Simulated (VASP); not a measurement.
# ZnAg3 (I4/mmm) in VASP: notebook

ZnAg3 is run at these levels: PBEsol; tasks: single point.

Program: VASP 6.6.1. These are calculated values, not measurements. Logs are shortened: lines on timing, memory, paths and dates and some standing lists are left out, and cuts for length are marked.

**1. The cell of the first run**

Symmetry: I4/mmm, No. 139, tetragonal system. The conventional cell has a = 3.991 Å, b = 3.991 Å, c = 8.071 Å, α = 90.00°, β = 90.00°, γ = 90.00°. Within 3.7 Å of Zn (site symmetry 4/mmm) lie 12 Ag at 2.82 to 2.84 Å. Within 3.7 Å of Ag (site symmetry -4m2) lie 8 Ag at 2.82 to 2.84 Å and 4 Zn at 2.84 Å. Within 3.7 Å of Ag (site symmetry 4/mmm) lie 4 Zn at 2.82 Å and 8 Ag at 2.84 Å.

**2. Single point, PBEsol**

INCAR reads:

```
SYSTEM = ZnAg3
ALGO = Normal ; EDIFF = 1E-7
ENCUT = 520 ; GGA = PS
ISIF = 2 ; ISMEAR = -1
LASPH = .True. ; LCHARG = .False.
LREAL = .False. ; LWAVE = .False.
NBANDS = 30 ; NELM = 100
PREC = Accurate ; SIGMA = 0.1
```

KPOINTS reads:

```
k-points
0
Gamma
  8 8 8
  0 0 0
```

POSCAR reads:

```
ZnAg3
1.0
   -1.9953307268      1.9953307268      4.0355145214
    1.9953307268     -1.9953307268      4.0355145214
    1.9953307268      1.9953307268     -4.0355145214
Zn Ag
1 3
Direct
    0.0000000000      0.0000000000      0.0000000000
    0.7500000000      0.2500000000      0.5000000000
    0.2500000000      0.7500000000      0.5000000000
    0.5000000000      0.5000000000      0.0000000000
```

Potentials or basis: VASP PAW PBE potentials, release 64 (Zn, Ag).

Command:

```console
$ cat potpaw_PBE.64/Zn/POTCAR potpaw_PBE.64/Ag/POTCAR > POTCAR
$ mpirun -np 1 vasp_std > vasp.out
```

OUTCAR:

```text
SYSTEM = ZnAg3
   EDIFF = 1E-7
   ENCUT = 520
   GGA = PS
   ISIF = 2
   ISMEAR = -1
   LASPH = .True.
   LREAL = .False.
   NELM = 100
   PREC = Accurate

 ion  position               nearest neighbor table
   1  0.000  0.000  0.000-   4 2.82   4 2.82   4 2.82   4 2.82   3 2.84   2 2.84   3 2.84   2 2.84
                             2 2.84   2 2.84   3 2.84   3 2.84
   2  0.750  0.250  0.500-   3 2.82   3 2.82   3 2.82   3 2.82   4 2.84   1 2.84   4 2.84   1 2.84
                             4 2.84   4 2.84   1 2.84   1 2.84
   3  0.250  0.750  0.500-   2 2.82   2 2.82   2 2.82   2 2.82   4 2.84   1 2.84   4 2.84   1 2.84
                             1 2.84   1 2.84   4 2.84   4 2.84
   4  0.500  0.500  0.000-   1 2.82   1 2.82   1 2.82   1 2.82   3 2.84   2 2.84   3 2.84   2 2.84
                             3 2.84   3 2.84   2 2.84   2 2.84

  LATTYP: Found a body centered tetragonal cell.
 ALAT       =     3.9906614536
 C/A-ratio  =     2.0224790142

  Lattice vectors:

 A1 = (  -1.9953307268,   1.9953307268,   4.0355145214)
 A2 = (   1.9953307268,  -1.9953307268,   4.0355145214)
 A3 = (   1.9953307268,   1.9953307268,  -4.0355145214)

Analysis of symmetry for initial positions (statically):
=====================================================================
 Subroutine PRICEL returns:
 Original cell was already a primitive cell.

 Routine SETGRP: Setting up the symmetry group for a
 body centered tetragonal supercell.

 Subroutine GETGRP returns: Found 16 space group operations
 (whereof 16 operations were pure point group operations)
 out of a pool of 16 trial point group operations.

The static configuration has the point symmetry D_4h.

Analysis of symmetry for dynamics (positions and initial velocities):
=====================================================================
 Subroutine PRICEL returns:
 Original cell was already a primitive cell.

 Routine SETGRP: Setting up the symmetry group for a
 body centered tetragonal supercell.

 Subroutine GETGRP returns: Found 16 space group operations
 (whereof 16 operations were pure point group operations)
 out of a pool of 16 trial point group operations.

The dynamic configuration has the point symmetry D_4h.

 Subroutine INISYM returns: Found 16 space group operations
 (whereof 16 operations are pure point group operations),
 and found     1 'primitive' translations

----------------------------------------------------------------------------------------

                                     Primitive cell
[... 90 lines left out ...]
   LNONCOLLINEAR =      F non collinear calculations
   LSORBIT =      F    spin-orbit coupling
   LASPH  =      T    aspherical Exc in radial PAW
   ENCUT  =  520.0 eV  38.22 Ry    6.18 a.u.   9.16  9.16  9.16*2*pi/ulx,y,z
   NELM   =    100;   NELMIN=  2; NELMDL= -5     # of ELM steps
   EDIFF  = 0.1E-06   stopping-criterion for ELM
   LREAL  =      F    real-space projection
   EDIFFG = 0.1E-05   stopping-criterion for IOM
   NSW    =      0    number of steps for IOM
   IBRION =     -1    ionic relax: 0-MD 1-quasi-New 2-CG
   NFREE  =      0    steps in history (QN), initial steepest desc. (CG)
   ISIF   =      2    stress and relaxation
   ISYM   =      2    0-nonsym 1-usesym 2-fastsym
   POTIM  = 0.5000    time-step for ionic-motion
   TEBEG  =    0.0;   TEEND  =   0.0 temperature during run
   PSTRESS=    0.0 pullay stress
   NELECT =      45.0000    total number of electrons
   NUPDOWN=      -1.0000    fix difference up-down
   EMIN   =  10.00;   EMAX   =-10.00  energy-range for DOS
   EFERMI =   0.00;   METHOD = LEGACY
   ISMEAR =    -1;   SIGMA  =   0.10  broadening in eV -4-tet -1-fermi 0-gaus
   EFERMI_NEDOS =   21; number of points for ismear=-14 and -15
   IALGO  =     38    algorithm
   IMIX   =      4    mixing-type and parameters
     AMIX     =   0.40;   BMIX     =  1.00
     AMIX_MAG =   1.60;   BMIX_MAG =  1.00
  volume/ion in A,a.u.               =      16.07       108.42
  Fermi-wavevector in a.u.,A,eV,Ry     =   1.453727  2.747145 28.753483  2.113321
  Thomas-Fermi vector in A             =   2.570960
   LORBIT       =      0    0 simple, 1 ext, 2 COOP (PROOUT), +10 PAW based schemes
   GGA     = PS    functional components
   LHFCALC =     F    Hartree Fock is set to
   AEXX    =    0.0000 exact exchange contribution
   IVDW    =     0    specifies the selected vdW correction
   LEPSILON=     F    determine dielectric tensor
   LRPA    =     F    only Hartree local field effects (RPA)
 non-spin polarized calculation
  energy-cutoff  :      520.00
  volume of cell :       64.27
 maximum number of plane-waves:      1763
 NGX is ok and might be reduce to    40
   NGX = 19   NGY = 19   NGZ = 19

 number of electron      45.0000011 magnetization

 Free energy of the ion-electron system (eV)
  ---------------------------------------------------
  ext. energy  EPLUGINS =         0.00000000
  ---------------------------------------------------
  free energy    TOTEN  =       -11.66582208 eV

  energy without entropy =      -11.62528264  energy(sigma->0) =      -11.64555236

 E-fermi :   7.5356     XC(G=0): -12.4438

 val. band max:        7.5325462161   @ k =  -0.2500   0.2500   0.1250
 cond. band min:       7.7383293362   @ k =   0.2500   0.2500  -0.0000
 fundamental gap:      0.2057831200
 Fermi energy:         7.5356255996

 k-point     1 :       0.0000    0.0000    0.0000
  band No.  band energies     occupation
      1      -1.3306      2.00000
      2      -0.0339      2.00000
      3       0.0038      2.00000
      4       0.1257      2.00000
      5       0.2692      2.00000
      6       0.2692      2.00000
[... 781 lines left out ...]
     29      18.3355      0.00000
     30      18.9628      0.00000

 [... further k-points ...]
[... 5 lines left out ...]
  --------------------------------------------------------------------------------------
  -------------------------------------------------------------------------------------
  Total       -0.1714904     -0.1714904     -0.4643362      0.0000000     -0.0000000     -0.0000000
  in kB       -4.2752507     -4.2752507    -11.5758907      0.0000000     -0.0000000     -0.0000000
  external PRESSURE =      -6.7087973 kB  Pullay stress =       0.0000000 kB

 VOLUME and BASIS-vectors are now :
 -----------------------------------------------------------------------------
  energy-cutoff  :      520.00
  volume of cell :       64.27
      direct lattice vectors                 reciprocal lattice vectors
    -1.995330727  1.995330727  4.035514521     0.000000000  0.250585025  0.123899938
     1.995330727 -1.995330727  4.035514521     0.250585025  0.000000000  0.123899938
     1.995330727  1.995330727 -4.035514521     0.250585025  0.250585025  0.000000000

 POSITION                                       TOTAL-FORCE (eV/Angst)
 -----------------------------------------------------------------------------------
      0.00000      0.00000      0.00000        -0.000000     -0.000000      0.000000
     -0.00000      1.99533      2.01776         0.000000     -0.000000      0.000000
      1.99533     -0.00000      2.01776        -0.000000      0.000000     -0.000000
      0.00000      0.00000      4.03551        -0.000000     -0.000000      0.000000
 -----------------------------------------------------------------------------------
    total drift:                               -0.000000     -0.000000      0.000000

  FREE ENERGIE OF THE ION-ELECTRON SYSTEM (eV)
  ---------------------------------------------------
  free  energy   TOTEN  =       -11.6658220830 eV

  energy  without entropy=      -11.6252826368  energy(sigma->0) =      -11.64555236
```

OSZICAR:

```text
N       E                     dE             d eps       ncg     rms          rms(c)
DAV:   1     0.336477755899E+03    0.33648E+03   -0.22702E+04  3548   0.179E+03
DAV:   2     0.420772806543E+01   -0.33227E+03   -0.31224E+03  3582   0.395E+02
DAV:   3    -0.127797299050E+02   -0.16987E+02   -0.16765E+02  3936   0.983E+01
DAV:   4    -0.129709676670E+02   -0.19124E+00   -0.19116E+00  3956   0.100E+01
DAV:   5    -0.129730147699E+02   -0.20471E-02   -0.20471E-02  3882   0.103E+00    0.110E+01
DAV:   6    -0.117303000393E+02    0.12427E+01   -0.40593E+00  3924   0.194E+01    0.673E+00
DAV:   7    -0.116852925906E+02    0.45007E-01   -0.64029E-02  4430   0.328E+00    0.373E+00
DAV:   8    -0.116659700219E+02    0.19323E-01   -0.15751E-02  4468   0.124E+00    0.165E-01
DAV:   9    -0.116658678417E+02    0.10218E-03   -0.13128E-03  3792   0.432E-01    0.809E-02
DAV:  10    -0.116658195849E+02    0.48257E-04   -0.14640E-04  3942   0.100E-01    0.224E-02
DAV:  11    -0.116658215826E+02   -0.19976E-05   -0.13445E-05  4326   0.404E-02    0.693E-03
DAV:  12    -0.116658219711E+02   -0.38850E-06   -0.11534E-06  4598   0.161E-02    0.222E-03
DAV:  13    -0.116658220753E+02   -0.10419E-06   -0.64002E-08  2348   0.375E-03    0.334E-04
DAV:  14    -0.116658220830E+02   -0.77225E-08   -0.17488E-08  2178   0.185E-03
   1 F= -.11665822E+02 E0= -.11645552E+02  d E =-.405394E-01
```

Run time: 1.9 min. Hardware: 1 thread of Oxide Virtual Turin-like, shared host; peak memory 0.26 GiB.

What came out:

```
Free energy            : -11.6658 eV
Pressure               : -0.7 GPa
Band gap on the k mesh : zero (an odd number of electrons rules out a gap without spin polarisation)
```

Stress tensor (GPa, compression positive):
```
-0.43  0.00  0.00
 0.00 -0.43  0.00
 0.00  0.00 -1.16
```

Caveat: the PAW data sets were made with another functional, which shifts forces and pressure a little.

(Part 1 of 2 ends here.)

The gap in the log of VASP goes by the Fermi energy; the results here count the filled bands.